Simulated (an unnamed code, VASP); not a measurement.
# TaS2 in two plane-wave programs, part 2 of 2

Wanted: the spread between two codes on one cell, functional and k mesh. The cell is taken from a series of runs on this material, whose earlier steps may have relaxed, scaled, displaced or heated it; both programs get it as it stands.

VASP 6.6.1 and the unnamed code.

So far: The starting structure; the unnamed code: zone-centre phonons, LDA.

**3. VASP: zone-centre phonons, LDA**

Level of this step: LDA; plane waves and PAW (Ta_pv, S) (VASP).

The same cell, functional (in two slightly different forms), mesh and smearing now go to VASP, with its own data sets.

Lines of VASP's logs that name or quote its potential files are left out.

The input, INCAR:

```
SYSTEM = TaS2
PREC = Accurate
ENCUT = 500
EDIFF = 1E-08
NELM = 120
ISMEAR = 1
SIGMA = 0.2
LREAL = .FALSE.
ALGO = Normal
GGA = CA
NBANDS = 17
LASPH = .TRUE.
LORBIT = 11
LWAVE = .FALSE.
LCHARG = .FALSE.
ISIF = 2
IBRION = 8
GGA_COMPAT = .FALSE.
KPAR = 2
```

The input, POSCAR:

```
TaS2
1.0
    3.2923269691      0.0000000000      0.0000000000
   -1.6461634845      2.8512387928      0.0000000000
    0.0000000000      0.0000000000      5.7242262687
Ta S
1 2
Direct
    0.0000000000      0.0000000000      0.0000000000
    0.3333333333      0.6666666667      0.2683387782
    0.6666666667      0.3333333333      0.7316612218
```

The input, KPOINTS:

```
Automatic mesh
0
Gamma
15 15 8
0 0 0
```

Potentials, in the order of the species: Ta_pv and S (LDA family, release 64).

On the command line:

```bash
> mpirun -np 2 vasp_std
```

Numbers of over 12 decimals in the logs are rounded to 6 here.

The log of the run:

```text
[banner, memory and clock lines left out]
running    2 mpi-ranks, on    1 nodes
 distrk:  each k-point on    1 cores,    2 groups
 distr:  one band on    1 cores,    1 groups

 POSCAR found type information on POSCAR TaS
 POSCAR found :  2 types and       3 ions
 LDA part: xc-table for (Slater(with rela. corr.)+CA(PZ))
 , standard interpolation
 POSCAR, INCAR and KPOINTS ok, starting setup
 FFT: planning ... GRIDC
 FFT: planning ... GRID_SOFT
 FFT: planning ... GRID
 WAVECAR not read
 entering main loop
       N       E                     dE             d eps       ncg     rms          rms(c)
DAV:   1     0.143785901541E+03    0.14379E+03   -0.11421E+04  6536   0.119E+03
DAV:   2    -0.208759317941E+02   -0.16466E+03   -0.16177E+03  8403   0.296E+02
DAV:   3    -0.269102499502E+02   -0.60343E+01   -0.59844E+01  8750   0.544E+01
DAV:   4    -0.269720281419E+02   -0.61778E-01   -0.61717E-01  8520   0.602E+00
DAV:   5    -0.269730169613E+02   -0.98882E-03   -0.98870E-03  8941   0.746E-01    0.206E+01
DAV:   6    -0.256722250390E+02    0.13008E+01   -0.59466E+00  7724   0.149E+01    0.107E+01
DAV:   7    -0.255407603091E+02    0.13146E+00   -0.91641E-01  7236   0.527E+00    0.454E+00
DAV:   8    -0.255140026736E+02    0.26758E-01   -0.18254E-01  8745   0.267E+00    0.921E-01
DAV:   9    -0.255108328663E+02    0.31698E-02   -0.84545E-03  8110   0.686E-01    0.356E-01
DAV:  10    -0.255105800592E+02    0.25281E-03   -0.29607E-03  7747   0.343E-01    0.807E-02
DAV:  11    -0.255105812275E+02   -0.11683E-05   -0.23376E-04  7494   0.942E-02    0.378E-02
DAV:  12    -0.255105842211E+02   -0.29936E-05   -0.41600E-05  7852   0.497E-02    0.135E-02
DAV:  13    -0.255105808910E+02    0.33300E-05   -0.16073E-05  7482   0.270E-02    0.309E-03
DAV:  14    -0.255105809598E+02   -0.68829E-07   -0.84056E-07  8489   0.652E-03    0.276E-03
DAV:  15    -0.255105809562E+02    0.36180E-08   -0.25045E-08  7406   0.135E-03
   1 F= -.25510581E+02 E0= -.25510615E+02  d E =0.101710E-03
 Linear response reoptimize wavefunctions to high precision
DAV:   1    -0.255105809559E+02    0.29786E-09   -0.43379E-09  7050   0.542E-04
DAV:   2    -0.255105809559E+02   -0.19554E-10   -0.19235E-10  3853   0.117E-04
 Linear response DOF=           4
 Linear response progress:
  Degree of freedom:   1/  4
       N       E                     dE             d eps       ncg     rms          rms(c)
RMM:   1    -0.146610810395E+00   -0.14661E+00    0.11219E+01 17074   0.262E+01
RMM:   2    -0.177045388115E+00   -0.30435E-01   -0.35562E-02 25652   0.155E+00    0.124E-01
RMM:   3    -0.176409918274E+00    0.63547E-03   -0.25753E-03 30742   0.263E-01    0.670E-02
RMM:   4    -0.175842237226E+00    0.56768E-03   -0.26057E-04 33774   0.102E-01    0.229E-02
RMM:   5    -0.175690605875E+00    0.15163E-03   -0.26948E-05 34404   0.281E-02    0.580E-03
RMM:   6    -0.175664526267E+00    0.26080E-04   -0.62819E-06 35284   0.937E-03    0.157E-03
RMM:   7    -0.175662049071E+00    0.24772E-05   -0.21717E-06 35282   0.380E-03    0.463E-04
RMM:   8    -0.175662811805E+00   -0.76273E-06   -0.13958E-06 35415   0.187E-03    0.835E-05
RMM:   9    -0.175663362976E+00   -0.55117E-06   -0.86392E-07 36134   0.996E-04    0.607E-05
RMM:  10    -0.175663821467E+00   -0.45849E-06   -0.48472E-07 34795   0.628E-04    0.364E-05
RMM:  11    -0.175664257185E+00   -0.43572E-06   -0.18304E-07 34911   0.441E-04    0.665E-06
RMM:  12    -0.175664242762E+00    0.14423E-07   -0.14557E-07 36666   0.323E-04    0.509E-06
RMM:  13    -0.175664284908E+00   -0.42146E-07   -0.86733E-08 36864   0.262E-04    0.333E-06
RMM:  14    -0.175664317867E+00   -0.32959E-07   -0.49592E-08 37351   0.225E-04    0.139E-06
RMM:  15    -0.175664333529E+00   -0.15663E-07   -0.30262E-08 37809   0.202E-04    0.701E-07
RMM:  16    -0.175664343853E+00   -0.10323E-07   -0.18635E-08 36010   0.187E-04    0.525E-07
RMM:  17    -0.175664348932E+00   -0.50787E-08   -0.18010E-08 33229   0.178E-04    0.532E-07
 first order change of Fermi-energy   0.36935E-04
 force on displaced ion       1 direction 1 :  -9.520   0.000   0.000
 Linear response progress:
  Degree of freedom:   2/  4
       N       E                     dE             d eps       ncg     rms          rms(c)
RMM:   1    -0.178228864082E+00   -0.17823E+00    0.12645E+01  6674   0.272E+01
RMM:   2    -0.210938104290E+00   -0.32709E-01   -0.44006E-02 10147   0.164E+00    0.179E-01
RMM:   3    -0.209975669908E+00    0.96243E-03   -0.49789E-03 11858   0.338E-01    0.115E-01
RMM:   4    -0.209359664775E+00    0.61601E-03   -0.48826E-04 13254   0.120E-01    0.642E-02
RMM:   5    -0.209111144894E+00    0.24852E-03   -0.69292E-05 13712   0.353E-02    0.249E-02
RMM:   6    -0.209036773702E+00    0.74371E-04   -0.84754E-06 12965   0.132E-02    0.222E-03
RMM:   7    -0.209056057882E+00   -0.19284E-04   -0.21485E-06 13262   0.528E-03    0.112E-03
RMM:   8    -0.209057164321E+00   -0.11064E-05   -0.21574E-06 13500   0.220E-03    0.400E-04
RMM:   9    -0.209057708019E+00   -0.54370E-06   -0.27687E-06 13652   0.131E-03    0.107E-04
RMM:  10    -0.209057902978E+00   -0.19496E-06   -0.17822E-06 13927   0.755E-04    0.667E-05
RMM:  11    -0.209058099553E+00   -0.19657E-06   -0.18271E-06 13941   0.557E-04    0.404E-05
RMM:  12    -0.209058012826E+00    0.86727E-07   -0.10969E-06 13903   0.411E-04    0.104E-05
RMM:  13    -0.209058002502E+00    0.10324E-07   -0.61172E-07 15078   0.335E-04    0.822E-06
RMM:  14    -0.209058024735E+00   -0.22234E-07   -0.45379E-07 14643   0.295E-04    0.320E-06
[...]
RMM:  24    -0.209058074380E+00   -0.15212E-08   -0.13932E-07 13038   0.229E-04    0.167E-07
RMM:  25    -0.209058074825E+00   -0.44557E-09   -0.10146E-07 12669   0.228E-04    0.225E-07
RMM:  26    -0.209058074538E+00    0.28766E-09   -0.14615E-07 12426   0.228E-04    0.192E-07
RMM:  27    -0.209058073387E+00    0.11509E-08   -0.14356E-07 12488   0.228E-04    0.160E-07
RMM:  28    -0.209058073338E+00    0.48376E-10   -0.16125E-07 12451   0.228E-04    0.279E-07
RMM:  29    -0.209058073171E+00    0.16717E-09   -0.11063E-07 12388   0.228E-04    0.264E-07
RMM:  30    -0.209058072896E+00    0.27513E-09   -0.15181E-07 12383   0.228E-04    0.298E-07
RMM:  31    -0.209058073095E+00   -0.19891E-09   -0.16120E-07 12358   0.228E-04    0.256E-07
 first order change of Fermi-energy   0.25180E-03
 force on displaced ion       1 direction 3 :  -0.000   0.000 -25.305
 Linear response progress:
  Degree of freedom:   3/  4
       N       E                     dE             d eps       ncg     rms          rms(c)
RMM:   1    -0.963667869773E-01   -0.96367E-01    0.16021E-02 75072   0.199E+00
RMM:   2    -0.963321230191E-01    0.34664E-04   -0.25721E-03 51475   0.346E-01    0.122E-01
RMM:   3    -0.966136443551E-01   -0.28152E-03   -0.29103E-04 56393   0.962E-02    0.639E-02
RMM:   4    -0.969749725147E-01   -0.36133E-03   -0.13646E-04 51738   0.597E-02    0.164E-02
RMM:   5    -0.969555328197E-01    0.19440E-04   -0.10109E-05 58562   0.186E-02    0.483E-03
RMM:   6    -0.969474697299E-01    0.80631E-05   -0.87806E-07 59358   0.392E-03    0.213E-03
RMM:   7    -0.969532378733E-01   -0.57681E-05   -0.23343E-07 59449   0.154E-03    0.299E-04
RMM:   8    -0.969534212230E-01   -0.18335E-06   -0.74472E-08 62754   0.508E-04    0.121E-04
RMM:   9    -0.969528085378E-01    0.61269E-06   -0.16864E-07 61975   0.293E-04    0.204E-05
RMM:  10    -0.969529299077E-01   -0.12137E-06   -0.23445E-07 62520   0.230E-04    0.135E-05
RMM:  11    -0.969529503750E-01   -0.20467E-07   -0.99959E-08 66476   0.213E-04    0.640E-06
RMM:  12    -0.969529247404E-01    0.25635E-07   -0.17091E-07 65217   0.208E-04    0.140E-06
RMM:  13    -0.969529304273E-01   -0.56869E-08   -0.17294E-07 62251   0.206E-04    0.158E-06
RMM:  14    -0.969529293417E-01    0.10857E-08   -0.15219E-07 55115   0.205E-04    0.494E-07
RMM:  15    -0.969529285732E-01    0.76843E-09   -0.15621E-07 53686   0.205E-04    0.283E-07
RMM:  16    -0.969529283635E-01    0.20977E-09   -0.15827E-07 52916   0.205E-04    0.185E-07
RMM:  17    -0.969529279491E-01    0.41431E-09   -0.15413E-07 53406   0.205E-04    0.909E-08
 first order change of Fermi-energy   0.23275E-04
 force on displaced ion       2 direction 1 :  -6.759   0.001   0.000
 Linear response progress:
  Degree of freedom:   4/  4
       N       E                     dE             d eps       ncg     rms          rms(c)
RMM:   1    -0.129303272008E+00   -0.12930E+00    0.34711E-02 15807   0.210E+00
RMM:   2    -0.127110433179E+00    0.21928E-02   -0.32668E-03 11549   0.374E-01    0.277E-01
RMM:   3    -0.127254864638E+00   -0.14443E-03   -0.44301E-04 11657   0.116E-01    0.166E-01
RMM:   4    -0.127401259412E+00   -0.14639E-03   -0.10348E-04 11647   0.519E-02    0.741E-02
RMM:   5    -0.127522614017E+00   -0.12135E-03   -0.23533E-05 11489   0.287E-02    0.129E-02
RMM:   6    -0.127502718872E+00    0.19895E-04   -0.22637E-06 12160   0.997E-03    0.392E-03
RMM:   7    -0.127492466606E+00    0.10252E-04   -0.21211E-07 11997   0.336E-03    0.175E-03
RMM:   8    -0.127498723880E+00   -0.62573E-05   -0.37513E-07 11843   0.144E-03    0.311E-04
RMM:   9    -0.127497655885E+00    0.10680E-05    0.17118E-07 12884   0.623E-04    0.136E-04
RMM:  10    -0.127497393848E+00    0.26204E-06   -0.16097E-07 12817   0.352E-04    0.249E-05
RMM:  11    -0.127497502854E+00   -0.10901E-06   -0.17389E-07 13668   0.249E-04    0.221E-05
RMM:  12    -0.127497518958E+00   -0.16105E-07    0.18358E-07 13567   0.220E-04    0.956E-06
RMM:  13    -0.127497523565E+00   -0.46067E-08    0.24413E-07 14295   0.213E-04    0.262E-06
RMM:  14    -0.127497523068E+00    0.49692E-09    0.25440E-07 13521   0.210E-04    0.114E-06
RMM:  15    -0.127497525163E+00   -0.20948E-08    0.26727E-07 11599   0.209E-04    0.222E-07
RMM:  16    -0.127497525371E+00   -0.20833E-09    0.30663E-07 11027   0.209E-04    0.131E-07
RMM:  17    -0.127497525334E+00    0.37590E-10    0.30424E-07 10967   0.209E-04    0.453E-08
 first order change of Fermi-energy  -0.18219E+00
 force on displaced ion       2 direction 3 :   0.000   0.000 -14.794
 Linear response finished
```

From OUTCAR (step 3):

```text
ion  position               nearest neighbor table
   1  0.000  0.000  0.000-   2 2.44   3 2.44   2 2.44   3 2.44   3 2.44   2 2.44
   2  0.333  0.667  0.268-   1 2.44   1 2.44   1 2.44
   3  0.667  0.333  0.732-   1 2.44   1 2.44   1 2.44

  LATTYP: Found a hexagonal cell.
 ALAT       =     3.2923269691
 C/A-ratio  =     1.7386566773

 Subroutine GETGRP returns: Found 12 space group operations
 (whereof 12 operations were pure point group operations)

The static configuration has the point symmetry D_3d.

 Found    192 irreducible k-points:

   k-points           NKPTS =    192   k-points in BZ     NKDIM =    192   number of bands    NBANDS=     17

   dimension x,y,z NGX =    24 NGY =   24 NGZ =   42
   dimension x,y,z NGXF=    48 NGYF=   48 NGZF=   84

   ENCUT  =  500.0 eV  36.75 Ry    6.06 a.u.   6.00  6.00 10.44*2*pi/ulx,y,z

   NELECT =      23.0000    total number of electrons

 k-points in reciprocal lattice and weights: Automatic mesh
   0.00000000  0.00000000  0.00000000       0.001
   0.06666667 -0.00000000  0.00000000       0.003
   0.13333333 -0.00000000  0.00000000       0.003
   0.20000000 -0.00000000  0.00000000       0.003
   0.26666667 -0.00000000  0.00000000       0.003
   0.33333333 -0.00000000  0.00000000       0.003
   0.40000000 -0.00000000  0.00000000       0.003
   0.46666667 -0.00000000  0.00000000       0.003
   0.06666667  0.06666667  0.00000000       0.003
[...]
0.33333333  0.26666667  0.50000000       0.007
   0.33333333  0.33333333  0.50000000       0.001

 average (electrostatic) potential at core
       1 -37.7370       2 -86.1931       3 -86.1931

  Total        0.0914028      0.0914028      0.1223317      0.0000000      0.0000000      0.0000000
  in kB        2.7253143      2.7253143      3.6475070      0.0000000      0.0000000      0.0000000
  external PRESSURE =       3.0327118 kB  Pullay stress =       0.0000000 kB

  energy-cutoff  :      500.00
  volume of cell :       53.73
      direct lattice vectors                 reciprocal lattice vectors
     3.292326969  0.000000000  0.000000000     0.303736539  0.175362373  0.000000000
    -1.646163484  2.851238793  0.000000000     0.000000000  0.350724746  0.000000000
     0.000000000  0.000000000  5.724226269     0.000000000  0.000000000  0.174696099

 POSITION                                       TOTAL-FORCE (eV/Angst)
 -----------------------------------------------------------------------------------
      0.00000      0.00000      0.00000         0.000000      0.000000     -0.000000
     -0.00000      1.90083      1.53603        -0.000000     -0.000000      0.046085
      1.64616      0.95041      4.18819         0.000000      0.000000     -0.046085
 -----------------------------------------------------------------------------------
    total drift:                                0.000000      0.000000     -0.000000

 Eigenvectors and eigenvalues of the dynamical matrix
 ----------------------------------------------------

   1 f  =   11.426906 THz    71.797369 2PiTHz  381.160562 cm-1    47.257865 meV
             X         Y         Z           dx          dy          dz
      0.000000  0.000000  0.000000     0.000000    0.000000   -0.511616
     -0.000000  1.900826  1.536032     0.000000    0.000000    0.607556
      1.646163  0.950413  4.188194    -0.000000   -0.000000    0.607556

   2 f  =   11.362759 THz    71.394322 2PiTHz  379.020851 cm-1    46.992575 meV
             X         Y         Z           dx          dy          dz
      0.000000  0.000000  0.000000     0.000000   -0.000000    0.000000
     -0.000000  1.900826  1.536032     0.000000    0.000000    0.707107
      1.646163  0.950413  4.188194    -0.000000   -0.000000   -0.707107

   3 f  =    8.171561 THz    51.343434 2PiTHz  272.573945 cm-1    33.794847 meV
             X         Y         Z           dx          dy          dz
      0.000000  0.000000  0.000000     0.000000    0.000000   -0.000000
     -0.000000  1.900826  1.536032     0.525337    0.473309   -0.000000
      1.646163  0.950413  4.188194    -0.525337   -0.473309   -0.000000

   4 f  =    8.171561 THz    51.343434 2PiTHz  272.573945 cm-1    33.794847 meV
             X         Y         Z           dx          dy          dz
      0.000000  0.000000  0.000000    -0.000000   -0.000000   -0.000000
     -0.000000  1.900826  1.536032    -0.473309    0.525337   -0.000000
      1.646163  0.950413  4.188194     0.473309   -0.525337   -0.000000

   5 f  =    7.008171 THz    44.033639 2PiTHz  233.767433 cm-1    28.983455 meV
             X         Y         Z           dx          dy          dz
      0.000000  0.000000  0.000000    -0.380145   -0.342491    0.000000
     -0.000000  1.900826  1.536032     0.451362    0.406654    0.000000
      1.646163  0.950413  4.188194     0.451362    0.406654   -0.000000

   6 f  =    7.008171 THz    44.033639 2PiTHz  233.767433 cm-1    28.983455 meV
             X         Y         Z           dx          dy          dz
      0.000000  0.000000  0.000000    -0.342491    0.380145   -0.000000
     -0.000000  1.900826  1.536032     0.406654   -0.451362   -0.000000
      1.646163  0.950413  4.188194     0.406654   -0.451362    0.000000

   7 f/i=    0.000951 THz     0.005974 2PiTHz    0.031717 cm-1     0.003932 meV
             X         Y         Z           dx          dy          dz
      0.000000  0.000000  0.000000     0.000000   -0.000000   -0.859214
     -0.000000  1.900826  1.536032     0.000000   -0.000000   -0.361767
      1.646163  0.950413  4.188194     0.000000   -0.000000   -0.361767

   8 f/i=    0.001059 THz     0.006652 2PiTHz    0.035316 cm-1     0.004379 meV
             X         Y         Z           dx          dy          dz
      0.000000  0.000000  0.000000    -0.797663   -0.319254    0.000000
     -0.000000  1.900826  1.536032    -0.335903   -0.134441    0.000000
      1.646163  0.950413  4.188194    -0.335903   -0.134441    0.000000

   9 f/i=    0.001059 THz     0.006652 2PiTHz    0.035316 cm-1     0.004379 meV
             X         Y         Z           dx          dy          dz
      0.000000  0.000000  0.000000    -0.319254    0.797663   -0.000000
     -0.000000  1.900826  1.536032    -0.134441    0.335903   -0.000000
      1.646163  0.950413  4.188194    -0.134441    0.335903   -0.000000

 ELASTIC MODULI CONTR FROM IONIC RELAXATION (kBar)
 Direction    XX          YY          ZZ          XY          YZ          ZX
 --------------------------------------------------------------------------------
 XX        -689.9824   -326.2065   -995.3829     -0.0000    452.1856      0.0000
 YY        -326.2065   -689.9824   -995.3829     -0.0000   -452.1856     -0.0000
 ZZ        -995.3829   -995.3829  -1950.0058     -0.0000      0.0000      0.0000
 XY          -0.0000     -0.0000     -0.0000   -181.8879     -0.0000    416.2433
 YZ         452.1856   -452.1856      0.0000     -0.0000  -1124.1640     -0.0000
 ZX           0.0000     -0.0000      0.0000    416.2433     -0.0000   -952.5562
 --------------------------------------------------------------------------------
```

**4. Differences**

Known differences besides the potentials themselves: the two LDA forms differ slightly; the data sets hold 25 valence electrons in the unnamed code (on its PAW soft_1 files) and 23 in VASP; the cutoff is 420 eV in the unnamed code and 500 eV in VASP; VASP's log shows a relativistic correction to its local exchange, the unnamed code's none. Total energies have different zeros and are not compared.

Compared:

```
                  quantity  unnamed  VASP  difference
optical mode 1 to 2 (cm⁻¹)   233.7  233.8     -0.03 %
optical mode 3 to 4 (cm⁻¹)   272.0  272.6     -0.21 %
     optical mode 5 (cm⁻¹)   377.7  379.0     -0.35 %
     optical mode 6 (cm⁻¹)   380.4  381.2     -0.20 %
```

Modes are paired by rising frequency, not by their patterns, so a pair may set unlike modes beside each other; they are those without the splitting of longitudinal modes.

**5. Summary of results**

```yaml
r_m_s_difference_of_the_optical_zone_centre_modes_each_program_s_sorted_by_frequency_zone_centre_phonons_lda: 0.70 cm⁻¹
```

The r.m.s. difference of the optical zone-centre modes, each program's sorted by frequency is 0.70 cm⁻¹ (zone-centre phonons, LDA). The data sets hold unlike numbers of valence electrons (25 in the unnamed code and 23 in VASP), so part of the differences may come from the potentials. Such differences can come from data sets, numerical settings and the points named under the comparisons, not from the functional's error against experiment.

[Lines on the potential files, build, host, timing and source positions are cut from VASP's logs without a mark.]

[Logs are printed without paths, hosts, clocks, repeated set-up lines and the standing remarks that a program may print on its own settings, such as how far it seeks lower states.]

[Hosts, paths, dates, database ids (printed as entryN), source tags and the programs' standing remarks are cut or masked in the printed files.]

[VASP runs that did not converge can be left out without a line of their own.]
